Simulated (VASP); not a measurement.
# CsRb (Cmmm) in VASP: relaxation of cell and atoms with PBEsol

Aim: the relaxation of cell and atoms of CsRb with PBEsol.

Program: VASP 6.6.1. These are calculated values, not measurements. Logs are shortened: lines on timing, memory, paths and dates and some standing lists are left out, and cuts for length are marked.

## Step 1: The cell of the first run

The typed cell holds 2 atoms: a = 3.178 Å, b = 3.178 Å, c = 4.594 Å, α = 90.00°, β = 90.00°, γ = 90.06°.

## Step 2: Relaxation of cell and atoms, PBEsol, target pressure 40 GPa, at which the enthalpy is minimised

The input, INCAR:

```
PREC     = Accurate       # precision mode
ENCUT    = 600            # plane-wave cutoff, eV
EDIFF    = 1E-6           # SCF threshold, eV
ISMEAR   = 0              # smearing method
SIGMA    = 0.1            # smearing width, eV
LREAL    = F              # projectors in reciprocal space
LASPH    = T              # aspherical terms in the spheres
NELM     = 100            # most SCF steps
ALGO     = Fast           # electronic algorithm
ISIF     = 3              # what is computed and relaxed
LWAVE    = F              # write WAVECAR
LCHARG   = F              # write CHGCAR
GGA      = PS             # functional
IBRION   = 2              # ionic algorithm
NSW      = 70             # ionic steps
EDIFFG   = -0.008         # ionic threshold
PSTRESS  = 400.0
```

The input, KPOINTS:

```
Automatic mesh
0
Gamma
  14 14 10
```

The input, POSCAR:

```
CsRb
1.0
    2.2460654558     -2.2482772626      0.0000000000
    2.2460654558      2.2482772626      0.0000000000
    0.0000000000      0.0000000000      4.5944268067
Cs Rb
1 1
Direct
    0.0000000000      0.0000000000      0.0000000000
    0.5000000000      0.5000000000      0.5000000000
```

Potentials or basis: VASP PAW PBE potentials, release 64 (Cs_sv, Rb_sv).

On the command line:

```
> cat potpaw_PBE.64/Cs_sv/POTCAR potpaw_PBE.64/Rb_sv/POTCAR > POTCAR
> mpirun -np 1 vasp_std > vasp.out
```

OUTCAR:

```text
PREC = Accurate
   ENCUT = 600
   EDIFF = 1E-6
   ISMEAR = 0
   LREAL = F
   LASPH = T
   NELM = 100
   ISIF = 3
   GGA = PS
   IBRION = 2
   NSW = 70
   EDIFFG = -0.008
   PSTRESS = 400.0

 ion  position               nearest neighbor table
   1  0.000  0.000  0.000-   2 3.21   2 3.21   2 3.21   2 3.21   2 3.21   2 3.21   2 3.21   2 3.21

   2  0.500  0.500  0.500-   1 3.21   1 3.21   1 3.21   1 3.21   1 3.21   1 3.21   1 3.21   1 3.21

  LATTYP: Found a base centered orthorhombic cell.
 ALAT       =     4.4921309116
 B/A-ratio  =     1.0009847473
 C/A-ratio  =     1.0227722426

  Lattice vectors:

 A1 = (   2.2460654558,  -2.2482772626,   0.0000000000)
 A2 = (   2.2460654558,   2.2482772626,   0.0000000000)
 A3 = (   0.0000000000,   0.0000000000,   4.5944268067)

Analysis of symmetry for initial positions (statically):
=====================================================================
 Subroutine PRICEL returns:
 Original cell was already a primitive cell.

 Routine SETGRP: Setting up the symmetry group for a
 base centered orthorhombic supercell.

 Subroutine GETGRP returns: Found  8 space group operations
 (whereof  8 operations were pure point group operations)
 out of a pool of  8 trial point group operations.

The static configuration has the point symmetry D_2h.

Analysis of symmetry for dynamics (positions and initial velocities):
=====================================================================
 Subroutine PRICEL returns:
 Original cell was already a primitive cell.

 Routine SETGRP: Setting up the symmetry group for a
 base centered orthorhombic supercell.

 Subroutine GETGRP returns: Found  8 space group operations
 (whereof  8 operations were pure point group operations)
 out of a pool of  8 trial point group operations.

The dynamic configuration has the point symmetry D_2h.

 Subroutine INISYM returns: Found  8 space group operations
 (whereof  8 operations are pure point group operations),
 and found     1 'primitive' translations

----------------------------------------------------------------------------------------

                                     Primitive cell

  volume of cell :      46.4017

  direct lattice vectors                    reciprocal lattice vectors
     2.246065456 -2.248277263  0.000000000     0.222611500 -0.222392500  0.000000000
     2.246065456  2.248277263  0.000000000     0.222611500  0.222392500  0.000000000
     0.000000000  0.000000000  4.594426807     0.000000000  0.000000000  0.217655007

  length of vectors
     3.177980598  3.177980598  4.594426807     0.314665384  0.314665384  0.217655007

  position of ions in fractional coordinates (direct lattice)
     0.000000000  0.000000000  0.000000000
     0.500000000  0.500000000  0.500000000

  ion indices of the primitive-cell ions
   primitive index   ion index
                 1           1
                 2           2

----------------------------------------------------------------------------------------

 KPOINTS: Automatic mesh

Automatic generation of k-mesh.
 Grid dimensions read from file:
 generate k-points for:   14   14   10

 Generating k-lattice:

  Cartesian coordinates                     Fractional coordinates (reciprocal lattice)
     0.015900821 -0.015885179  0.000000000     0.071428571 -0.000000000  0.000000000
     0.015900821  0.015885179  0.000000000    -0.000000000  0.071428571  0.000000000
     0.000000000  0.000000000  0.021765501     0.000000000  0.000000000  0.100000000

  Length of vectors
     0.022476099  0.022476099  0.021765501

  Shift w.r.t. Gamma in fractional coordinates (k-lattice)
     0.000000000  0.000000000  0.000000000

 Subroutine IBZKPT returns following result:
 ===========================================

 Found    342 irreducible k-points:

 Following reciprocal coordinates:
            Coordinates               Weight
  0.000000  0.000000  0.000000      1.000000
  0.071429  0.000000  0.000000      4.000000
  0.142857  0.000000  0.000000      4.000000
  0.214286  0.000000  0.000000      4.000000
  0.285714 -0.000000  0.000000      4.000000
  0.357143  0.000000  0.000000      4.000000
[... 16 lines left out ...]
  0.214286  0.142857  0.000000      4.000000
  0.285714  0.142857  0.000000      4.000000
 [... further k-points ...]
   k-points           NKPTS =    342   k-points in BZ     NKDIM =    342   number of bands    NBANDS=     13
   number of dos      NEDOS =    301   number of ions     NIONS =      2
   total plane-waves  NPLWV =  31360
   dimension x,y,z NGX =    28 NGY =   28 NGZ =   40
   dimension x,y,z NGXF=    56 NGYF=   56 NGZF=   80
   ions per type =               1   1
   NGX,Y,Z   is equivalent  to a cutoff of  14.65, 14.65, 14.47 a.u.
   NGXF,Y,Z  is equivalent  to a cutoff of  29.29, 29.29, 28.95 a.u.
 SYSTEM =  unknown system
   PREC   = accura    normal or accurate (medium, high low for compatibility)
   ISTART =      0    job   : 0-new  1-cont  2-samecut
   ICHARG =      2    charge: 1-file 2-atom 10-const
   ISPIN  =      1    spin polarized calculation?
   LNONCOLLINEAR =      F non collinear calculations
   LSORBIT =      F    spin-orbit coupling
   LASPH  =      T    aspherical Exc in radial PAW
   ENCUT  =  600.0 eV  44.10 Ry    6.64 a.u.   6.35  6.35  9.18*2*pi/ulx,y,z
   NELM   =    100;   NELMIN=  2; NELMDL= -5     # of ELM steps
   EDIFF  = 0.1E-05   stopping-criterion for ELM
   LREAL  =      F    real-space projection
   EDIFFG = -.8E-02   stopping-criterion for IOM
   NSW    =     70    number of steps for IOM
   IBRION =      2    ionic relax: 0-MD 1-quasi-New 2-CG
   NFREE  =      1    steps in history (QN), initial steepest desc. (CG)
   ISIF   =      3    stress and relaxation
   ISYM   =      2    0-nonsym 1-usesym 2-fastsym
   POTIM  = 0.5000    time-step for ionic-motion
   TEBEG  =    0.0;   TEEND  =   0.0 temperature during run
   PSTRESS=  400.0 pullay stress
   NELECT =      18.0000    total number of electrons
   NUPDOWN=      -1.0000    fix difference up-down
   EMIN   =  10.00;   EMAX   =-10.00  energy-range for DOS
   EFERMI =   0.00;   METHOD = LEGACY
   ISMEAR =     0;   SIGMA  =   0.10  broadening in eV -4-tet -1-fermi 0-gaus
   EFERMI_NEDOS =   21; number of points for ismear=-14 and -15
   IALGO  =     68    algorithm
   IMIX   =      4    mixing-type and parameters
     AMIX     =   0.40;   BMIX     =  1.00
     AMIX_MAG =   1.60;   BMIX_MAG =  1.00
  volume/ion in A,a.u.               =      23.20       156.57
  Fermi-wavevector in a.u.,A,eV,Ry     =   1.193955  2.256247 19.395479  1.425527
  Thomas-Fermi vector in A             =   2.329956
   LORBIT       =      0    0 simple, 1 ext, 2 COOP (PROOUT), +10 PAW based schemes
   GGA     = PS    functional components
   LHFCALC =     F    Hartree Fock is set to
   AEXX    =    0.0000 exact exchange contribution
   IVDW    =     0    specifies the selected vdW correction
   LEPSILON=     F    determine dielectric tensor
   LRPA    =     F    only Hartree local field effects (RPA)
 conjugate gradient relaxation of ions
 non-spin polarized calculation
 RMM-DIIS sequential band-by-band and
 Gauss-broadening in eV      SIGMA  =   0.10
  energy-cutoff  :      600.00
  volume of cell :       46.40
 maximum number of plane-waves:      1586
 NGX is ok and might be reduce to    28
   NGX = 13   NGY = 13   NGZ = 19

--------------------------------------- Ionic step        1  -------------------------------------------

 number of electron      18.0000001 magnetization

 Free energy of the ion-electron system (eV)
  ---------------------------------------------------
  ext. energy  EPLUGINS =         0.00000000
  ---------------------------------------------------
  free energy    TOTEN  =         2.41506305 eV

  energy without entropy =        2.42675446  energy(sigma->0) =        2.42090876

------------------------ aborting loop because EDIFF is reached ----------------------------------------

  FORCE on cell =-STRESS in cart. coord.  units (eV):
  Direction    XX          YY          ZZ          XY          YZ          ZX
  --------------------------------------------------------------------------------------
  -------------------------------------------------------------------------------------
  Total        7.9951032      7.9915852      7.8809717      0.0000000      0.0000000      0.0000000
  in kB      276.0584509    275.9369809    272.1176685      0.0000000      0.0000000      0.0000000
  external PRESSURE =    -125.2956333 kB  Pullay stress =     400.0000000 kB
[... 93 lines left out ...]
  FREE ENERGIE OF THE ION-ELECTRON SYSTEM (eV)
  ---------------------------------------------------
  free  energy   TOTEN  =         3.2182450499 eV

  energy  without entropy=        3.2276316193  energy(sigma->0) =        3.22293833

  enthalpy is  TOTEN    =        13.8221677881 eV   P V=       10.6039227383

[... ionic steps 4 to 7 ...]

--------------------------------------- Ionic step        8  -------------------------------------------

 number of electron      18.0000000 magnetization

------------------------ aborting loop because EDIFF is reached ----------------------------------------

  FORCE on cell =-STRESS in cart. coord.  units (eV):
  Direction    XX          YY          ZZ          XY          YZ          ZX
  --------------------------------------------------------------------------------------
  -------------------------------------------------------------------------------------
  Total       10.5886402     10.5810361     10.5739020     -0.0000000      0.0000000      0.0000000
  in kB      402.8667551    402.5774387    402.3060094     -0.0000000      0.0000000      0.0000000
  external PRESSURE =       2.5834011 kB  Pullay stress =     400.0000000 kB
[... 61 lines left out ...]
  enthalpy is  TOTEN    =        13.8177168926 eV   P V=       10.5695478769

--------------------------------------- Ionic step       10  -------------------------------------------

 number of electron      18.0000000 magnetization

 Free energy of the ion-electron system (eV)
  ---------------------------------------------------
  ext. energy  EPLUGINS =         0.00000000
  ---------------------------------------------------
  free energy    TOTEN  =         3.28749016 eV

  energy without entropy =        3.29592094  energy(sigma->0) =        3.29170555

 E-fermi :   8.1294     XC(G=0): -11.5989

 val. band max:        8.1284747795   @ k =  -0.3571   0.2143   0.2000
 cond. band min:       8.1323089646   @ k =  -0.3571   0.0714   0.2000
 fundamental gap:      0.0038341851
 Fermi energy:         8.1293601105

 k-point     1 :       0.0000    0.0000    0.0000
  band No.  band energies     occupation
      1     -22.0184      2.00000
      2     -16.9080      2.00000
      3      -7.7305      2.00000
      4      -4.8983      2.00000
      5      -4.8954      2.00000
      6      -1.4285      2.00000
      7      -0.5348      2.00000
      8      -0.5340      2.00000
      9       5.3046      2.00000
     10       6.4455      2.00000
     11       8.6249      0.00000
     12      12.0073      0.00000
     13      12.0631      0.00000
[... 353 lines left out ...]
 k-point    24 :       0.2857    0.1429    0.0000
  band No.  band energies     occupation
      1     -21.5979      2.00000
      2     -16.4661      2.00000
      3      -6.7397      2.00000
      4      -6.5343      2.00000
      5      -5.2705      2.00000
      6      -3.8114      2.00000
      7      -2.5036      2.00000
      8      -1.5219      2.00000
      9       7.9562      1.98569
     10       9.1953      0.00000
     11       9.9438      0.00000
     12      11.2372      0.00000
     13      12.7508      0.00000

 [... further k-points ...]
[... 5 lines left out ...]
  --------------------------------------------------------------------------------------
  -------------------------------------------------------------------------------------
  Total       10.5361653     10.5292060     10.5278853      0.0000000      0.0000000      0.0000000
  in kB      400.2371724    399.9728103    399.9226423      0.0000000      0.0000000      0.0000000
  external PRESSURE =       0.0442083 kB  Pullay stress =     400.0000000 kB
[... 17 lines left out ...]
  FREE ENERGIE OF THE ION-ELECTRON SYSTEM (eV)
  ---------------------------------------------------
  free  energy   TOTEN  =         3.2874901599 eV

  energy  without entropy=        3.2959209383  energy(sigma->0) =        3.29170555

  enthalpy is  TOTEN    =        13.8174119016 eV   P V=       10.5299217417

 reached required accuracy - stopping structural energy minimisation
```

It took 23 min on 1 thread of AMD EPYC 7R13 (Zen 3), shared host; peak memory 0.38 GiB.

Results:

* Free energy: 3.2875 eV
* Relaxed volume: 21.09 Å³/atom
* Relaxed cell: a = 3.104 Å, b = 3.104 Å, c = 4.378 Å, α = 90.00°, β = 90.00°, γ = 90.04°
* Space group after relaxing (to 0.1 Å): P4/mmm (No. 123)
* Energy change on relaxing (the run minimises the enthalpy): +436.2 meV/atom
* Ionic steps: 10
* Pressure after relaxing: 40.0 GPa
* Band gap on the k mesh: zero (bands 9 and 10 overlap by 3.60 eV)

Step by step:
```
step  energy change (eV)  largest force (eV/Å)  pressure (GPa)  volume (Å³)
   1              0.0000                0.0000           27.47        46.40
   2              3.3914                0.0000           81.89        35.25
   3              0.8032                0.0000           39.06        42.47
   4              0.8537                0.0000           39.84        42.27
   5              0.8737                0.0000           40.15        42.19
   6              0.8792                0.0000           40.18        42.16
   7              0.8901                0.0000           40.27        42.11
   8              0.8891                0.0000           40.26        42.11
   9              0.8331                0.0000           39.38        42.34
  10              0.8724                0.0000           40.00        42.18
```

Final structure:
```
Cs Rb
1.0
     2.19393   -2.19533    0.00000
     2.19393    2.19533    0.00000
     0.00000    0.00000    4.37847
Cs Rb
1 1
Direct
  0.00000 0.00000 0.00000
  0.50000 0.50000 0.50000
```

Caveat: the cell is relaxed towards a set pressure, so the run minimises the enthalpy, not the energy; the PAW data sets were made with another functional, which shifts forces and pressure a little; spin-orbit coupling is left out, which moves the levels of the heavy elements.
